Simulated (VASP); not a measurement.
# CoOs (P-6m2) in VASP: notebook

CoOs is run at these levels: PBEsol; tasks: single point.

Everything below comes from runs of VASP 6.6.1. Logs are shortened: lines on timing, memory, paths and dates and some standing lists are left out, and cuts for length are marked.

### Step 1. The cell of the first run

Symmetry: P-6m2, No. 187, hexagonal system. The conventional cell has a = 2.710 Å, b = 2.710 Å, c = 4.308 Å, α = 90.00°, β = 90.00°, γ = 120.00°. Os (site symmetry -6m2) has 6 Co at 2.66 Å and 6 Os at 2.71 Å within 3.5 Å. Within 3.5 Å of Co (site symmetry -6m2) lie 6 Os at 2.66 Å and 6 Co at 2.71 Å.

### Step 2. Single point, PBEsol, collinear spin, ferromagnetic start (Ir replaced by Co, lengths x 0.968, strained)

INCAR

```
PREC = Accurate ; ENCUT = 520
EDIFF = 1E-6 ; ISMEAR = 0
SIGMA = 0.1 ; LREAL = F
LASPH = T ; NELM = 150
ALGO = Fast ; ISIF = 2
LWAVE = F ; LCHARG = F
ISPIN = 2 ; MAGMOM = 0 3
LORBIT = 11 ; LMAXMIX = 4
GGA = PS ; NBANDS = 20
```

KPOINTS

```
regular mesh
0
Gamma
  9 9 4
```

POSCAR

```
CoOs
1.0
    2.7100938494      0.0000000000      0.0000000000
   -1.3550469246      2.3470101202      0.0000000000
    0.0000000000      0.0000000000      4.3075921015
Os Co
1 1
Direct
    0.3333333300      0.6666666700      0.0000000000
    0.6666666700      0.3333333300      0.5000000000
```

Potentials or basis: VASP PAW PBE potentials, release 64 (Os, Co).

The run is started by

```sh
$ cat potpaw_PBE.64/Os/POTCAR potpaw_PBE.64/Co/POTCAR > POTCAR
$ mpirun -np 1 vasp_std > vasp.out
```

OUTCAR:

```text
PREC = Accurate
   ENCUT = 520
   EDIFF = 1E-6
   ISMEAR = 0
   LREAL = F
   LASPH = T
   NELM = 150
   ISIF = 2
   ISPIN = 2
   LORBIT = 11
   GGA = PS

 ion  position               nearest neighbor table
   1  0.333  0.667  0.000-   2 2.66   2 2.66   2 2.66   2 2.66   2 2.66   2 2.66
   2  0.667  0.333  0.500-   1 2.66   1 2.66   1 2.66   1 2.66   1 2.66   1 2.66

  LATTYP: Found a hexagonal cell.
 ALAT       =     2.7100938494
 C/A-ratio  =     1.5894623363

  Lattice vectors:

 A1 = (   2.7100938494,   0.0000000000,   0.0000000000)
 A2 = (  -1.3550469246,   2.3470101202,   0.0000000000)
 A3 = (   0.0000000000,   0.0000000000,   4.3075921015)

Analysis of symmetry for initial positions (statically):
=====================================================================
 Subroutine PRICEL returns:
 Original cell was already a primitive cell.

 Routine SETGRP: Setting up the symmetry group for a
 hexagonal supercell.

 Subroutine GETGRP returns: Found 12 space group operations
 (whereof 12 operations were pure point group operations)
 out of a pool of 24 trial point group operations.

The static configuration has the point symmetry D_3h.

Analysis of symmetry for dynamics (positions and initial velocities):
=====================================================================
 Subroutine PRICEL returns:
 Original cell was already a primitive cell.

 Routine SETGRP: Setting up the symmetry group for a
 hexagonal supercell.

 Subroutine GETGRP returns: Found 12 space group operations
 (whereof 12 operations were pure point group operations)
 out of a pool of 24 trial point group operations.

The dynamic configuration has the point symmetry D_3h.

Analysis of structural, dynamic, and magnetic symmetry:
=====================================================================
 Subroutine PRICEL returns:
 Original cell was already a primitive cell.

 Routine SETGRP: Setting up the symmetry group for a
 hexagonal supercell.

 Subroutine GETGRP returns: Found 12 space group operations
 (whereof 12 operations were pure point group operations)
 out of a pool of 24 trial point group operations.

The overall configuration has the point symmetry D_3h.

 Subroutine INISYM returns: Found 12 space group operations
 (whereof 12 operations are pure point group operations),
 and found     1 'primitive' translations

----------------------------------------------------------------------------------------

                                     Primitive cell

  volume of cell :      27.3989

  direct lattice vectors                    reciprocal lattice vectors
     2.710093849  0.000000000  0.000000000     0.368990912  0.213037002  0.000000000
    -1.355046925  2.347010120  0.000000000     0.000000000  0.426074004  0.000000000
     0.000000000  0.000000000  4.307592102     0.000000000  0.000000000  0.232148257

  length of vectors
     2.710093849  2.710093849  4.307592102     0.426074004  0.426074004  0.232148257

  position of ions in fractional coordinates (direct lattice)
     0.333333330  0.666666670  0.000000000
     0.666666670  0.333333330  0.500000000

  ion indices of the primitive-cell ions
   primitive index   ion index
                 1           1
                 2           2

----------------------------------------------------------------------------------------

 KPOINTS: regular mesh

Automatic generation of k-mesh.
 Grid dimensions read from file:
 generate k-points for:    9    9    4

 Generating k-lattice:

  Cartesian coordinates                     Fractional coordinates (reciprocal lattice)
     0.040998990  0.023670778  0.000000000     0.111111111  0.000000000  0.000000000
     0.000000000  0.047341556  0.000000000     0.000000000  0.111111111  0.000000000
     0.000000000  0.000000000  0.058037064     0.000000000  0.000000000  0.250000000

  Length of vectors
     0.047341556  0.047341556  0.058037064

  Shift w.r.t. Gamma in fractional coordinates (k-lattice)
     0.000000000  0.000000000  0.000000000

 Subroutine IBZKPT returns following result:
 ===========================================

 Found     36 irreducible k-points:

 Following reciprocal coordinates:
            Coordinates               Weight
  0.000000  0.000000  0.000000      1.000000
  0.111111 -0.000000  0.000000      6.000000
  0.222222  0.000000  0.000000      6.000000
  0.333333  0.000000  0.000000      6.000000
  0.444444  0.000000  0.000000      6.000000
  0.111111  0.111111  0.000000      6.000000
[... 16 lines left out ...]
  0.333333  0.222222  0.250000     24.000000
  0.333333  0.333333  0.250000      4.000000
 [... further k-points ...]
   k-points           NKPTS =     36   k-points in BZ     NKDIM =     36   number of bands    NBANDS=     20
   number of dos      NEDOS =    301   number of ions     NIONS =      2
   total plane-waves  NPLWV =  12800
   dimension x,y,z NGX =    20 NGY =   20 NGZ =   32
   dimension x,y,z NGXF=    40 NGYF=   40 NGZF=   64
   ions per type =               1   1
   NGX,Y,Z   is equivalent  to a cutoff of  12.27, 12.27, 12.35 a.u.
   NGXF,Y,Z  is equivalent  to a cutoff of  24.54, 24.54, 24.70 a.u.
 SYSTEM =  unknown system
   PREC   = accura    normal or accurate (medium, high low for compatibility)
   ISTART =      0    job   : 0-new  1-cont  2-samecut
   ICHARG =      2    charge: 1-file 2-atom 10-const
   ISPIN  =      2    spin polarized calculation?
   LNONCOLLINEAR =      F non collinear calculations
   LSORBIT =      F    spin-orbit coupling
   LASPH  =      T    aspherical Exc in radial PAW
   ENCUT  =  520.0 eV  38.22 Ry    6.18 a.u.   5.04  5.04  8.01*2*pi/ulx,y,z
   NELM   =    150;   NELMIN=  2; NELMDL= -5     # of ELM steps
   EDIFF  = 0.1E-05   stopping-criterion for ELM
   LREAL  =      F    real-space projection
   EDIFFG = 0.1E-04   stopping-criterion for IOM
   NSW    =      0    number of steps for IOM
   IBRION =     -1    ionic relax: 0-MD 1-quasi-New 2-CG
   NFREE  =      0    steps in history (QN), initial steepest desc. (CG)
   ISIF   =      2    stress and relaxation
   ISYM   =      2    0-nonsym 1-usesym 2-fastsym
   POTIM  = 0.5000    time-step for ionic-motion
   TEBEG  =    0.0;   TEEND  =   0.0 temperature during run
   PSTRESS=    0.0 pullay stress
   NELECT =      17.0000    total number of electrons
   NUPDOWN=      -1.0000    fix difference up-down
   EMIN   =  10.00;   EMAX   =-10.00  energy-range for DOS
   EFERMI =   0.00;   METHOD = LEGACY
   ISMEAR =     0;   SIGMA  =   0.10  broadening in eV -4-tet -1-fermi 0-gaus
   EFERMI_NEDOS =   21; number of points for ismear=-14 and -15
   IALGO  =     68    algorithm
   IMIX   =      4    mixing-type and parameters
     AMIX     =   0.40;   BMIX     =  1.00
     AMIX_MAG =   1.60;   BMIX_MAG =  1.00
  volume/ion in A,a.u.               =      13.70        92.45
  Fermi-wavevector in a.u.,A,eV,Ry     =   1.396304  2.638631 26.526785  1.949664
  Thomas-Fermi vector in A             =   2.519671
   LORBIT       =     11    0 simple, 1 ext, 2 COOP (PROOUT), +10 PAW based schemes
   GGA     = PS    functional components
   LHFCALC =     F    Hartree Fock is set to
   AEXX    =    0.0000 exact exchange contribution
   IVDW    =     0    specifies the selected vdW correction
   LEPSILON=     F    determine dielectric tensor
   LRPA    =     F    only Hartree local field effects (RPA)
 spin polarized calculation
 RMM-DIIS sequential band-by-band and
 Gauss-broadening in eV      SIGMA  =   0.10
  energy-cutoff  :      520.00
  volume of cell :       27.40
 maximum number of plane-waves:       758
   NGX = 11   NGY = 11   NGZ = 17

 number of electron      17.0000002 magnetization       1.1489097

 Free energy of the ion-electron system (eV)
  ---------------------------------------------------
  ext. energy  EPLUGINS =         0.00000000
  ---------------------------------------------------
  free energy    TOTEN  =       -19.41614319 eV

  energy without entropy =      -19.40792379  energy(sigma->0) =      -19.41203349

 E-fermi :   8.2151     XC(G=0): -13.3285

 val. band max:        8.1907791580   @ k =   0.4444   0.1111   0.5000
 cond. band min:       8.2309087592   @ k =   0.3333   0.0000   0.5000
 fundamental gap:      0.0401296012
 Fermi energy:         8.2151185844

 spin component 1

 k-point     1 :       0.0000    0.0000    0.0000
  band No.  band energies     occupation
      1      -1.2276      1.00000
      2       2.2936      1.00000
      3       5.8093      1.00000
      4       5.8093      1.00000
      5       5.8492      1.00000
      6       6.2757      1.00000
[... 12 lines left out ...]
     19      31.5268      0.00000
     20      31.5330      0.00000

 k-point     2 :       0.1111   -0.0000    0.0000
  band No.  band energies     occupation
      1      -0.7626      1.00000
      2       2.6205      1.00000
      3       5.2969      1.00000
      4       6.0997      1.00000
      5       6.1129      1.00000
      6       6.2265      1.00000
[... 498 lines left out ...]
 k-point    24 :       0.3333    0.3333    0.2500
  band No.  band energies     occupation
      1       3.8688      1.00000
      2       3.8800      1.00000
      3       4.3961      1.00000
      4       4.6717      1.00000
      5       5.1055      1.00000
      6       5.7604      1.00000
[... 12 lines left out ...]
     19      26.4064      0.00000
     20      34.0386      0.00000

 [... further k-points ...]

 spin component 2

 k-point     1 :       0.0000    0.0000    0.0000
  band No.  band energies     occupation
      1      -1.2122      1.00000
      2       2.4400      1.00000
      3       5.9655      1.00000
      4       5.9655      1.00000
      5       6.8977      1.00000
      6       7.3947      1.00000
[... 12 lines left out ...]
     19      31.9406      0.00000
     20      31.9670      0.00000

 k-point     2 :       0.1111   -0.0000    0.0000
  band No.  band energies     occupation
      1      -0.7475      1.00000
      2       2.7772      1.00000
      3       5.5225      1.00000
      4       6.3948      1.00000
      5       6.6604      1.00000
      6       7.0810      1.00000
[... 498 lines left out ...]
 k-point    24 :       0.3333    0.3333    0.2500
  band No.  band energies     occupation
      1       4.0747      1.00000
      2       4.0981      1.00000
      3       4.8065      1.00000
      4       4.8952      1.00000
      5       5.1064      1.00000
      6       6.7100      1.00000
[... 12 lines left out ...]
     19      26.4447      0.00000
     20      34.0060      0.00000

 [... further k-points ...]
[... 5 lines left out ...]
  --------------------------------------------------------------------------------------
  -------------------------------------------------------------------------------------
  Total       -4.4389319     -4.4389319     -5.6607125     -0.0000000      0.0000000      0.0000000
  in kB     -259.5704206   -259.5704206   -331.0151089     -0.0000000      0.0000000      0.0000000
  external PRESSURE =    -283.3853167 kB  Pullay stress =       0.0000000 kB

 VOLUME and BASIS-vectors are now :
 -----------------------------------------------------------------------------
  energy-cutoff  :      520.00
  volume of cell :       27.40
      direct lattice vectors                 reciprocal lattice vectors
     2.710093849  0.000000000  0.000000000     0.368990912  0.213037002  0.000000000
    -1.355046925  2.347010120  0.000000000     0.000000000  0.426074004  0.000000000
     0.000000000  0.000000000  4.307592102     0.000000000  0.000000000  0.232148257

 POSITION                                       TOTAL-FORCE (eV/Angst)
 -----------------------------------------------------------------------------------
     -0.00000      1.56467      0.00000        -0.000000      0.000000      0.000000
      1.35505      0.78234      2.15380         0.000000      0.000000      0.000000
 -----------------------------------------------------------------------------------
    total drift:                                0.000001     -0.000000      0.000000

  FREE ENERGIE OF THE ION-ELECTRON SYSTEM (eV)
  ---------------------------------------------------
  free  energy   TOTEN  =       -19.4161431915 eV

  energy  without entropy=      -19.4079237887  energy(sigma->0) =      -19.41203349

 total charge

# of ion       s       p       d       tot
------------------------------------------
    1        0.653   0.671   5.895   7.218
    2        0.419   0.459   7.218   8.096
--------------------------------------------------
tot          1.072   1.130  13.112  15.314

 magnetization (x)

# of ion       s       p       d       tot
------------------------------------------
    1       -0.004  -0.014  -0.019  -0.037
    2       -0.002  -0.011   1.222   1.209
--------------------------------------------------
tot         -0.005  -0.026   1.203   1.171
```

Run time: 40 s. Hardware: 1 thread of Oxide Virtual Turin-like, shared host; peak memory 0.13 GiB.

What came out:

| Property | Result |
| --- | --- |
| Free energy | -19.4161 eV |
| Pressure | -28.3 GPa |
| Net moment | 1.15 μB per cell |
| Site moments | Os -0.04; Co +1.21 μB |
| Valence electrons inside the program's atomic spheres | Os 7.22; Co 8.10 |

Levels at points of the mesh, in eV from the Fermi level:
Spin up:
```
           k point  band 6  band 7  band 8  band 9  band 10  band 11  band 12  band 13
(0.00, 0.00, 0.00)   -1.94   -1.94   -1.69   -1.69     0.05     1.01     1.01     7.27
(0.00, 0.00, 0.50)   -2.66   -2.31   -2.31   -0.88    -0.88     0.93     0.93    12.56
```
Spin down:
```tsv
k point	band 5	band 6	band 7	band 8	band 9	band 10	band 11	band 12
(0.00, 0.00, 0.00)	-1.32	-0.82	-0.82	-0.82	-0.82	0.03	1.16	1.16
(0.00, 0.00, 0.50)	-2.47	-1.49	-1.26	-1.26	0.05	0.05	1.05	1.05
```

Caveat: the k points lie up to 0.36 Å⁻¹ apart; the cell differs from its parent crystal (Ir replaced by Co, lengths x 0.968, strained); the PAW data sets were made with another functional, which shifts forces and pressure a little; spin-orbit coupling is left out, which moves the levels of the heavy elements.

### Step 3. Single point, PBEsol, collinear spin, ferromagnetic start (Ir replaced by Co, lengths x 0.968, strained)

INCAR

```
PREC     = Accurate       # precision mode
ENCUT    = 520            # plane-wave cutoff, eV
EDIFF    = 1E-6           # SCF threshold, eV
ISMEAR   = 0              # smearing method
SIGMA    = 0.1            # smearing width, eV
LREAL    = F              # projectors in reciprocal space
LASPH    = T              # aspherical terms in the spheres
NELM     = 150            # most SCF steps
ALGO     = Normal         # electronic algorithm
ISIF     = 2              # what is computed and relaxed
LWAVE    = F              # write WAVECAR
LCHARG   = F              # write CHGCAR
ISPIN    = 2              # spin polarisation
MAGMOM   = 0 1.36         # initial moments
LORBIT   = 11             # projections on sites
LMAXMIX  = 4              # l up to which the mixer works
GGA      = PS             # functional
NBANDS   = 20             # bands
```

KPOINTS

```
regular mesh
0
Gamma
  18 18 10
```

POSCAR is that of step 2.

Potentials or basis: VASP PAW PBE potentials, release 64 (Os, Co).

The run is started by

```sh
$ cat potpaw_PBE.64/Os/POTCAR potpaw_PBE.64/Co/POTCAR > POTCAR
$ mpirun -np 1 vasp_std > vasp.out
```

Wall time 2.4 min (1 thread of Oxide Virtual Turin-like, shared host); peak memory 0.27 GiB.

The run converged. Its results:

| Quantity | Value |
| --- | --- |
| Free energy | -19.3998 eV |
| Pressure | -28.9 GPa |
| Net moment | 1.05 μB per cell |
| Site moments | Os -0.05; Co +1.13 μB |
| Valence electrons inside the program's atomic spheres | Os 7.22; Co 8.10 |

Stress tensor (GPa, compression positive):
```
-26.32   0.00   0.00
  0.00 -26.32   0.00
  0.00   0.00 -33.98
```

Levels at points of the mesh, in eV from the Fermi level:
Spin up:
```tsv
k point	band 7	band 8	band 9	band 10	band 11	band 12
(0.00, 0.00, 0.00)	-1.90	-1.63	-1.63	0.04	1.00	1.00
(0.50, 0.00, 0.00)	-1.85	-0.75	0.91	1.48	2.79	5.41
(0.00, 0.00, 0.50)	-2.25	-2.25	-0.84	-0.84	0.92	0.92
(0.50, 0.00, 0.50)	-0.86	-0.40	0.13	1.38	2.19	2.80
```
Spin down:
```
           k point  band 4  band 5  band 6  band 7  band 8  band 9  band 10  band 11  band 12  band 13
(0.00, 0.00, 0.00)   -2.31   -1.34   -0.84   -0.84   -0.83   -0.83     0.02     1.14     1.14     7.55
(0.50, 0.00, 0.00)   -2.09   -2.03   -1.45   -0.92    0.54    1.32     2.25     2.80     5.47     9.01
(0.00, 0.00, 0.50)   -2.53   -2.53   -1.51   -1.28   -1.28    0.02     0.02     1.03     1.03    12.78
(0.50, 0.00, 0.50)   -2.24   -0.68   -0.64   -0.19    0.27    0.59     1.79     2.49     2.81     7.86
```

Caveat: the cell differs from its parent crystal (Ir replaced by Co, lengths x 0.968, strained); the PAW data sets were made with another functional, which shifts forces and pressure a little; spin-orbit coupling is left out, which moves the levels of the heavy elements.
